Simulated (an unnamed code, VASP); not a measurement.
# B2O3 in two plane-wave programs

Aim: how closely do two programs agree when they are given the same cell, functional and k mesh? The cell is taken from a series of runs on this material, whose earlier steps may have relaxed, scaled, displaced or heated it; both programs get it as it stands.

Method: plane waves, with VASP 6.6.1 beside it; LDA, in the unnamed code.

## Step 1: The starting structure

The structure is orthorhombic, space group Cmc2_1 (No. 36). Conventional cell: a = 7.817 Å, b = 4.618 Å, c = 4.133 Å, α = 90.00°, β = 90.00°, γ = 90.00°. Nearest to B lie 4 O at 1.38 to 1.51 Å. O has 2 B at 1.38 Å nearest. Nearest to O lie 3 B at 1.50 to 1.51 Å. Farther neighbours and most contacts between anions are not listed.

As a file:

```
B O
1.0
     3.90865   -2.30922    0.00000
     3.90865    2.30922    0.00000
     0.00000    0.00000    4.13343
B O
4 6
Direct
  0.32445 0.00556 0.43221
  0.67555 0.99444 0.93221
  0.00556 0.32445 0.93221
  0.99444 0.67555 0.43221
  0.24512 0.75488 0.49981
  0.75488 0.24512 0.99981
  0.66052 0.92112 0.58159
  0.33948 0.07888 0.08159
  0.92112 0.66052 0.08159
  0.07888 0.33948 0.58159
```

## Step 2: VASP: dielectric response, LDA

The response to a field tests empty states and converges slowly with the mesh.

Lines of VASP's logs that name or quote its potential files are left out.

File INCAR:

```
SYSTEM = B2O3
PREC = Accurate
ENCUT = 520
EDIFF = 1E-08
NELM = 120
ISMEAR = 0
SIGMA = 0.01
LREAL = .FALSE.
ALGO = Normal
GGA = CA
NBANDS = 34
LORBIT = 11
LWAVE = .FALSE.
LCHARG = .FALSE.
ISIF = 2
LEPSILON = .TRUE.
LASPH = .TRUE.
GGA_COMPAT = .FALSE.
KPAR = 2
```

File POSCAR:

```
B2O3
1.0
    3.9086529575     -2.3092248122      0.0000000000
    3.9086529575      2.3092248122      0.0000000000
    0.0000000000      0.0000000000      4.1334285000
B O
4 6
Direct
    0.3244487300      0.0055599300      0.4322054700
    0.6755512700      0.9944400700      0.9322054700
    0.0055599300      0.3244487300      0.9322054700
    0.9944400700      0.6755512700      0.4322054700
    0.2451189300      0.7548810700      0.4998143700
    0.7548810700      0.2451189300      0.9998143700
    0.6605230200      0.9211221900      0.5815863500
    0.3394769800      0.0788778100      0.0815863500
    0.9211221900      0.6605230200      0.0815863500
    0.0788778100      0.3394769800      0.5815863500
```

File KPOINTS:

```
Automatic mesh
0
Gamma
6 6 6
0 0 0
```

The projector-augmented-wave data sets are B and O (LDA family, release 64).

Launch:

```bash
mpirun -np 2 vasp_std
```

Numbers of over 12 decimals in the logs are rounded to 6 here.

The log of the run:

```text
[banner, memory and clock lines left out]
running    2 mpi-ranks, on    1 nodes
 distrk:  each k-point on    1 cores,    2 groups
 distr:  one band on    1 cores,    1 groups

 POSCAR found type information on POSCAR B O
 POSCAR found :  2 types and      10 ions
 LDA part: xc-table for (Slater(with rela. corr.)+CA(PZ))
 , standard interpolation
 POSCAR, INCAR and KPOINTS ok, starting setup
 FFT: planning ... GRIDC
 FFT: planning ... GRID_SOFT
 FFT: planning ... GRID
 WAVECAR not read
 entering main loop
       N       E                     dE             d eps       ncg     rms          rms(c)
DAV:   1     0.236934972903E+03    0.23693E+03   -0.27236E+04  3536   0.138E+03
DAV:   2    -0.827840506971E+02   -0.31972E+03   -0.31067E+03  4500   0.330E+02
DAV:   3    -0.950616666315E+02   -0.12278E+02   -0.12232E+02  4568   0.641E+01
DAV:   4    -0.951741972898E+02   -0.11253E+00   -0.11243E+00  4488   0.674E+00
DAV:   5    -0.951756344111E+02   -0.14371E-02   -0.14366E-02  4534   0.753E-01    0.157E+01
DAV:   6    -0.894794007184E+02    0.56962E+01   -0.18640E+01  4224   0.251E+01    0.541E+00
DAV:   7    -0.892799951519E+02    0.19941E+00   -0.84750E-01  4544   0.521E+00    0.327E+00
DAV:   8    -0.891869228719E+02    0.93072E-01   -0.22947E-01  4390   0.295E+00    0.624E-01
DAV:   9    -0.891790476473E+02    0.78752E-02   -0.20095E-02  4416   0.108E+00    0.240E-01
DAV:  10    -0.891785638960E+02    0.48375E-03   -0.10554E-02  4424   0.630E-01    0.112E-01
DAV:  11    -0.891784463275E+02    0.11757E-03   -0.15016E-03  4236   0.281E-01    0.196E-02
DAV:  12    -0.891784431609E+02    0.31665E-05   -0.11365E-04  4456   0.820E-02    0.822E-03
DAV:  13    -0.891784442924E+02   -0.11315E-05   -0.10227E-05  4378   0.207E-02    0.688E-03
DAV:  14    -0.891784436509E+02    0.64156E-06   -0.21476E-06  4424   0.123E-02    0.126E-03
DAV:  15    -0.891784436505E+02    0.40382E-09   -0.50665E-07  4426   0.437E-03    0.620E-04
DAV:  16    -0.891784436472E+02    0.32933E-08   -0.11711E-08  2544   0.861E-04
   1 F= -.89178444E+02 E0= -.89178444E+02  d E =-.160752E-56
 Linear response reoptimize wavefunctions to high precision
DAV:   1    -0.891784436461E+02    0.10587E-08   -0.12863E-08  3828   0.710E-04
DAV:   2    -0.891784436462E+02   -0.31832E-10   -0.41475E-10  2122   0.129E-04
 Linear response G [H, r] |phi>, progress :
  Direction:   1
       N       E                     dE             d eps       ncg     rms
RMM:   1    -0.201972006282E+03   -0.20197E+03    0.77028E+01  8400   0.996E+01
RMM:   2    -0.174099117204E+03    0.27873E+02   -0.13527E+01  6129   0.215E+01
RMM:   3    -0.174189960239E+03   -0.90843E-01   -0.20134E-01  6426   0.221E+00
RMM:   4    -0.174195030112E+03   -0.50699E-02   -0.20301E-03  6717   0.327E-01
RMM:   5    -0.174195315701E+03   -0.28559E-03   -0.14527E-04  6793   0.590E-02
RMM:   6    -0.174195358190E+03   -0.42489E-04   -0.42003E-04  6842   0.260E-02
RMM:   7    -0.174195365472E+03   -0.72821E-05   -0.48967E-04  6845   0.226E-02
RMM:   8    -0.174195365852E+03   -0.38007E-06   -0.49402E-04  6779   0.223E-02
RMM:   9    -0.174195365948E+03   -0.96305E-07   -0.50092E-04  6695   0.223E-02
RMM:  10    -0.174195364513E+03    0.14347E-05   -0.53582E-04  6701   0.223E-02
 Linear response G [H, r] |phi>, progress :
  Direction:   2
       N       E                     dE             d eps       ncg     rms
RMM:   1    -0.199842945280E+03   -0.19984E+03    0.10605E+02  8070   0.986E+01
RMM:   2    -0.173489131384E+03    0.26354E+02   -0.11721E+01  6027   0.200E+01
RMM:   3    -0.173593810046E+03   -0.10468E+00   -0.11858E-01  6413   0.207E+00
RMM:   4    -0.173602618816E+03   -0.88088E-02    0.18509E-02  6788   0.303E-01
RMM:   5    -0.173604417251E+03   -0.17984E-02    0.45136E-03  6838   0.554E-02
RMM:   6    -0.173604776273E+03   -0.35902E-03    0.10633E-03  6847   0.238E-02
RMM:   7    -0.173604836035E+03   -0.59762E-04    0.46858E-04  6849   0.206E-02
RMM:   8    -0.173604845656E+03   -0.96212E-05    0.37243E-04  6769   0.203E-02
RMM:   9    -0.173604847161E+03   -0.15049E-05    0.35746E-04  6682   0.203E-02
RMM:  10    -0.173604848220E+03   -0.10589E-05    0.35137E-04  6665   0.203E-02
 Linear response G [H, r] |phi>, progress :
  Direction:   3
       N       E                     dE             d eps       ncg     rms
RMM:   1    -0.200618382316E+03   -0.20062E+03    0.83600E+01  8170   0.972E+01
RMM:   2    -0.173301875707E+03    0.27317E+02   -0.11273E+01  5908   0.191E+01
RMM:   3    -0.173360151428E+03   -0.58276E-01   -0.18694E-01  6454   0.204E+00
RMM:   4    -0.173363198660E+03   -0.30472E-02   -0.31628E-03  6738   0.283E-01
RMM:   5    -0.173363275578E+03   -0.76918E-04   -0.31596E-04  6812   0.573E-02
RMM:   6    -0.173363285833E+03   -0.10255E-04   -0.26667E-04  6823   0.258E-02
RMM:   7    -0.173363286467E+03   -0.63450E-06   -0.26980E-04  6841   0.226E-02
RMM:   8    -0.173363286642E+03   -0.17488E-06   -0.27142E-04  6756   0.223E-02
RMM:   9    -0.173363286515E+03    0.12710E-06   -0.27021E-04  6686   0.223E-02
RMM:  10    -0.173363287215E+03   -0.69934E-06   -0.27648E-04  6671   0.223E-02
 Linear response to external field (no local field effect), progress :
  Direction:   1
       N       E                     dE             d eps       ncg     rms          rms(c)
RMM:   1    -0.459421807272E+00   -0.45942E+00   -0.12714E+00  6648   0.287E+00
[...]
change of polarisation eV/A/(eV/A) component  1 :     0.915     0.028     0.003
 dielectric tensor                  component  1 :     3.219     0.068     0.008
 Linear response to external field (no local field effect), progress :
  Direction:   2
       N       E                     dE             d eps       ncg     rms          rms(c)
RMM:   1    -0.435020271012E+00   -0.43502E+00   -0.10871E+00  6583   0.284E+00
RMM:   2    -0.433175947994E+00    0.18443E-02   -0.79667E-03  6047   0.398E-01
RMM:   3    -0.433253854255E+00   -0.77906E-04   -0.10467E-04  6302   0.373E-02
RMM:   4    -0.433255787483E+00   -0.19332E-05   -0.25285E-06  6528   0.542E-03
RMM:   5    -0.433255832598E+00   -0.45115E-07   -0.45533E-07  6395   0.147E-03
RMM:   6    -0.433255835009E+00   -0.24102E-08   -0.37895E-07  5905   0.987E-04
RMM:   7    -0.433255834951E+00    0.57900E-10   -0.37501E-07  5747   0.938E-04
RMM:   8    -0.433255834917E+00    0.33853E-10   -0.37438E-07  5689   0.933E-04
RMM:   9    -0.433255834925E+00   -0.83434E-11   -0.37457E-07  5721   0.933E-04
 change of polarisation eV/A/(eV/A) component  2 :     0.028     0.867     0.009
 dielectric tensor                  component  2 :     0.068     3.101     0.022
 Linear response to external field (no local field effect), progress :
  Direction:   3
       N       E                     dE             d eps       ncg     rms          rms(c)
RMM:   1    -0.438463312019E+00   -0.43846E+00   -0.10840E+00  6567   0.282E+00
RMM:   2    -0.436381510003E+00    0.20818E-02   -0.74822E-03  6027   0.389E-01
RMM:   3    -0.436451614774E+00   -0.70105E-04   -0.92684E-05  6307   0.356E-02
RMM:   4    -0.436453330506E+00   -0.17157E-05   -0.25549E-06  6542   0.528E-03
RMM:   5    -0.436453375257E+00   -0.44752E-07   -0.64480E-07  6370   0.154E-03
RMM:   6    -0.436453378339E+00   -0.30820E-08   -0.59031E-07  5964   0.109E-03
RMM:   7    -0.436453378331E+00    0.80242E-11   -0.58779E-07  5733   0.104E-03
RMM:   8    -0.436453378344E+00   -0.12656E-10   -0.58763E-07  5758   0.104E-03
RMM:   9    -0.436453378347E+00   -0.34273E-11   -0.58687E-07  5745   0.104E-03
 change of polarisation eV/A/(eV/A) component  3 :     0.003     0.009     0.873
 dielectric tensor                  component  3 :     0.008     0.022     3.117
 Linear response to external field, progress :
  Direction:   1
       N       E                     dE             d eps       ncg     rms          rms(c)
RMM:   1    -0.459421807272E+00   -0.45942E+00   -0.12714E+00  8695   0.287E+00
RMM:   2    -0.457447936434E+00    0.19739E-02   -0.90243E-03  7745   0.394E-01    0.110E+00
RMM:   3    -0.445969797461E+00    0.11478E-01   -0.86129E-03  8017   0.465E-01    0.640E-01
RMM:   4    -0.457551885863E+00   -0.11582E-01   -0.11168E-02  8320   0.540E-01    0.744E-02
RMM:   5    -0.459282551030E+00   -0.17307E-02   -0.10416E-04  8195   0.566E-02    0.295E-02
RMM:   6    -0.459837367331E+00   -0.55482E-03   -0.25073E-05  8149   0.277E-02    0.466E-03
RMM:   7    -0.459926522768E+00   -0.89155E-04   -0.11472E-06  8577   0.599E-03    0.223E-03
RMM:   8    -0.459948577132E+00   -0.22054E-04   -0.16022E-07  8699   0.220E-03    0.539E-04
RMM:   9    -0.459960249906E+00   -0.11673E-04   -0.41446E-08  8578   0.138E-03    0.689E-05
RMM:  10    -0.459959776635E+00    0.47327E-06   -0.28117E-08  8428   0.101E-03    0.335E-05
RMM:  11    -0.459960085223E+00   -0.30859E-06   -0.27082E-08  7980   0.980E-04    0.836E-06
 change of polarisation eV/A/(eV/A) component  1 :     0.871     0.028     0.000
 dielectric tensor                  component  1 :     3.112     0.067     0.000
 Linear response to external field, progress :
  Direction:   2
       N       E                     dE             d eps       ncg     rms          rms(c)
RMM:   1    -0.435020271013E+00   -0.43502E+00   -0.10871E+00  8605   0.284E+00
RMM:   2    -0.433175926296E+00    0.18443E-02   -0.79665E-03  7921   0.398E-01    0.116E+00
RMM:   3    -0.416547185678E+00    0.16629E-01   -0.42632E-02  8221   0.785E-01    0.643E-01
RMM:   4    -0.419316246946E+00   -0.27691E-02   -0.43725E-03  8320   0.379E-01    0.254E-01
RMM:   5    -0.428361509796E+00   -0.90453E-02   -0.14700E-03  8390   0.217E-01    0.376E-02
RMM:   6    -0.429244154719E+00   -0.88264E-03   -0.49000E-04  8465   0.453E-02    0.940E-03
RMM:   7    -0.429246962753E+00   -0.28080E-05    0.16709E-04  8644   0.147E-02    0.358E-03
RMM:   8    -0.429297640940E+00   -0.50678E-04   -0.13470E-05  8752   0.327E-03    0.780E-04
RMM:   9    -0.429312514388E+00   -0.14873E-04   -0.25829E-05  8801   0.170E-03    0.303E-04
RMM:  10    -0.429310127469E+00    0.23869E-05   -0.15023E-05  8844   0.110E-03    0.785E-05
RMM:  11    -0.429311171914E+00   -0.10444E-05   -0.19271E-05  8400   0.894E-04    0.320E-05
RMM:  12    -0.429310919843E+00    0.25207E-06   -0.17975E-05  7926   0.865E-04    0.104E-05
RMM:  13    -0.429310966140E+00   -0.46297E-07   -0.15116E-05  7869   0.858E-04    0.286E-06
 change of polarisation eV/A/(eV/A) component  2 :     0.027     0.808     0.000
 dielectric tensor                  component  2 :     0.066     2.960     0.000
 Linear response to external field, progress :
  Direction:   3
       N       E                     dE             d eps       ncg     rms          rms(c)
RMM:   1    -0.438463312019E+00   -0.43846E+00   -0.10840E+00  6567   0.282E+00
RMM:   2    -0.436381517090E+00    0.20818E-02   -0.74823E-03  6027   0.389E-01    0.112E+00
RMM:   3    -0.424436451215E+00    0.11945E-01   -0.14615E-02  6269   0.573E-01    0.645E-01
RMM:   4    -0.432263903806E+00   -0.78275E-02   -0.58484E-03  6246   0.410E-01    0.168E-01
RMM:   5    -0.438739448405E+00   -0.64755E-02   -0.58505E-04  6530   0.128E-01    0.346E-02
RMM:   6    -0.439433271285E+00   -0.69382E-03   -0.49129E-05  6284   0.367E-02    0.548E-03
RMM:   7    -0.439504580799E+00   -0.71310E-04   -0.27996E-06  6644   0.772E-03    0.286E-03
RMM:   8    -0.439545047818E+00   -0.40467E-04   -0.10080E-06  6725   0.252E-03    0.607E-04
RMM:   9    -0.439553442451E+00   -0.83946E-05   -0.96701E-07  6766   0.151E-03    0.127E-04
RMM:  10    -0.439552671235E+00    0.77122E-06   -0.92372E-07  6626   0.106E-03    0.730E-05
RMM:  11    -0.439552838039E+00   -0.16680E-06   -0.91730E-07  6272   0.100E-03    0.137E-05
RMM:  12    -0.439552827627E+00    0.10413E-07   -0.92012E-07  5889   0.974E-04    0.519E-06
 change of polarisation eV/A/(eV/A) component  3 :     0.003     0.009     0.828
 dielectric tensor                  component  3 :     0.007     0.022     3.008
 Born effective charges drift removed
```

From OUTCAR (step 2):

```text
ion  position               nearest neighbor table
   1  0.324  0.006  0.432-   5 1.38   8 1.50  10 1.51   7 1.51
   2  0.676  0.994  0.932-   6 1.38   7 1.50   9 1.51   8 1.51
   3  0.006  0.324  0.932-   6 1.38  10 1.50   8 1.51   9 1.51
   4  0.994  0.676  0.432-   5 1.38   9 1.50   7 1.51  10 1.51
   5  0.245  0.755  0.500-   1 1.38   4 1.38
   6  0.755  0.245  1.000-   2 1.38   3 1.38
   7  0.661  0.921  0.582-   2 1.50   4 1.51   1 1.51
   8  0.339  0.079  0.082-   1 1.50   3 1.51   2 1.51
   9  0.921  0.661  0.082-   4 1.50   2 1.51   3 1.51
  10  0.079  0.339  0.582-   3 1.50   1 1.51   4 1.51

  LATTYP: Found a base centered orthorhombic cell.
 ALAT       =     4.6184496244
 B/A-ratio  =     1.6926255672
 C/A-ratio  =     0.8949818307

 Subroutine GETGRP returns: Found  4 space group operations
 (whereof  2 operations were pure point group operations)

The static configuration has the point symmetry C_1h.
 The point group associated with its full space group is C_2v.

 Found     52 irreducible k-points:

   k-points           NKPTS =     52   k-points in BZ     NKDIM =     52   number of bands    NBANDS=     34

   dimension x,y,z NGX =    36 NGY =   36 NGZ =   32
   dimension x,y,z NGXF=    72 NGYF=   72 NGZF=   64

   ENCUT  =  520.0 eV  38.22 Ry    6.18 a.u.   8.44  8.44  7.69*2*pi/ulx,y,z

   NELECT =      48.0000    total number of electrons

 k-points in reciprocal lattice and weights: Automatic mesh
   0.00000000  0.00000000  0.00000000       0.005
   0.16666667  0.00000000  0.00000000       0.019
   0.33333333  0.00000000  0.00000000       0.019
   0.50000000  0.00000000  0.00000000       0.009
   0.16666667  0.16666667  0.00000000       0.009
   0.33333333  0.16666667  0.00000000       0.019
   0.50000000  0.16666667  0.00000000       0.019
  -0.33333333  0.16666667  0.00000000       0.019
  -0.16666667  0.16666667  0.00000000       0.009
[...]
-0.33333333  0.33333333  0.50000000       0.009
   0.50000000  0.50000000  0.50000000       0.005

 average (electrostatic) potential at core
       1 -34.7368       2 -34.7368       3 -34.7368       4 -34.7368       5 -71.6465
       6 -71.6465       7 -73.2386       8 -73.2386       9 -73.2386      10 -73.2386

  Total       -2.2909268     -2.5203258     -2.5633836      0.0000000      0.0000000      0.0000000
  in kB      -49.1912699    -54.1169756    -55.0415211      0.0000000      0.0000000      0.0000000
  external PRESSURE =     -52.7832555 kB  Pullay stress =       0.0000000 kB

  energy-cutoff  :      520.00
  volume of cell :       74.62
      direct lattice vectors                 reciprocal lattice vectors
     3.908652958 -2.309224812  0.000000000     0.127921308 -0.216522877  0.000000000
     3.908652958  2.309224812  0.000000000     0.127921308  0.216522877  0.000000000
     0.000000000  0.000000000  4.133428500     0.000000000  0.000000000  0.241929914

 POSITION                                       TOTAL-FORCE (eV/Angst)
 -----------------------------------------------------------------------------------
      1.28989     -0.73639      1.78649         0.047508      0.003048      0.037119
      6.52742      0.73639      3.85320        -0.047508     -0.003048      0.037119
      1.28989      0.73639      3.85320         0.047508     -0.003048      0.037119
      6.52742     -0.73639      1.78649        -0.047508      0.003048      0.037119
      3.90865      1.17716      2.06595        -0.000000      0.157906     -0.086052
      3.90865     -1.17716      4.13266        -0.000000     -0.157906     -0.086052
      6.18210      0.60178      2.40395        -0.066182     -0.056806      0.005907
      1.63520     -0.60178      0.33723         0.066182      0.056806      0.005907
      6.18210     -0.60178      0.33723        -0.066182      0.056806      0.005907
      1.63520      0.60178      2.40395         0.066182     -0.056806      0.005907
 -----------------------------------------------------------------------------------
    total drift:                                0.000001      0.000000     -0.001300

 MACROSCOPIC STATIC DIELECTRIC TENSOR (including local field effects in DFT)
 ------------------------------------------------------
           3.111706     0.000000     0.000000
           0.000000     2.960102     0.000000
           0.000000     0.000000     3.007880
 ------------------------------------------------------

 PIEZOELECTRIC TENSOR (including local field effects)  for field in x, y, z        (C/m^2)
          XX          YY          ZZ          XY          YZ          ZX
  --------------------------------------------------------------------------------
  x     0.00000     0.00000     0.00000     0.00000     0.00000    -0.33344
  y     0.00000     0.00000     0.00000     0.00000    -0.52429     0.00000
  z    -0.21290    -0.49079     0.71717     0.00000     0.00000     0.00000

 BORN EFFECTIVE CHARGES (including local field effects) (in |e|, cummulative output)
 ---------------------------------------------------------------------------------
 ion    1
    1     2.87749     0.18468    -0.10844
    2    -0.13582     2.39177    -0.05127
    3     0.05391    -0.02047     2.46112
 ion    2
    1     2.87749     0.18468     0.10844
    2    -0.13582     2.39177     0.05127
    3    -0.05391     0.02047     2.46112
 ion    3
    1     2.87749    -0.18468    -0.10844
    2     0.13582     2.39177     0.05127
    3     0.05391     0.02047     2.46112
 ion    4
    1     2.87749    -0.18468     0.10844
    2     0.13582     2.39177    -0.05127
    3    -0.05391    -0.02047     2.46112
 ion    5
    1    -2.96297     0.00000     0.00000
    2     0.00000    -1.10871     0.04142
    3     0.00000     0.02164    -1.09332
 ion    6
    1    -2.96297     0.00000     0.00000
    2     0.00000    -1.10871    -0.04142
    3     0.00000    -0.02164    -1.09332
 ion    7
    1    -1.39600     0.50058    -0.38819
    2     0.51379    -1.83741    -0.10036
    3    -0.24187    -0.15983    -1.91446
 ion    8
    1    -1.39600     0.50058     0.38819
    2     0.51379    -1.83741     0.10036
    3     0.24187     0.15983    -1.91446
 ion    9
    1    -1.39600    -0.50058    -0.38819
    2    -0.51379    -1.83741     0.10036
    3    -0.24187     0.15983    -1.91446
 ion   10
    1    -1.39600    -0.50058     0.38819
    2    -0.51379    -1.83741    -0.10036
    3     0.24187    -0.15983    -1.91446
```

(Part 1 of 2 ends here.)

[Lines on the potential files, build, host, timing and source positions are cut from VASP's logs without a mark.]

[Logs are printed without paths, hosts, clocks, repeated set-up lines and the standing remarks that a program may print on its own settings, such as how far it seeks lower states.]

[Hosts, paths, dates, database ids (printed as entryN), source tags and the programs' standing remarks are cut or masked in the printed files.]

[VASP runs that did not converge can be left out without a line of their own.]
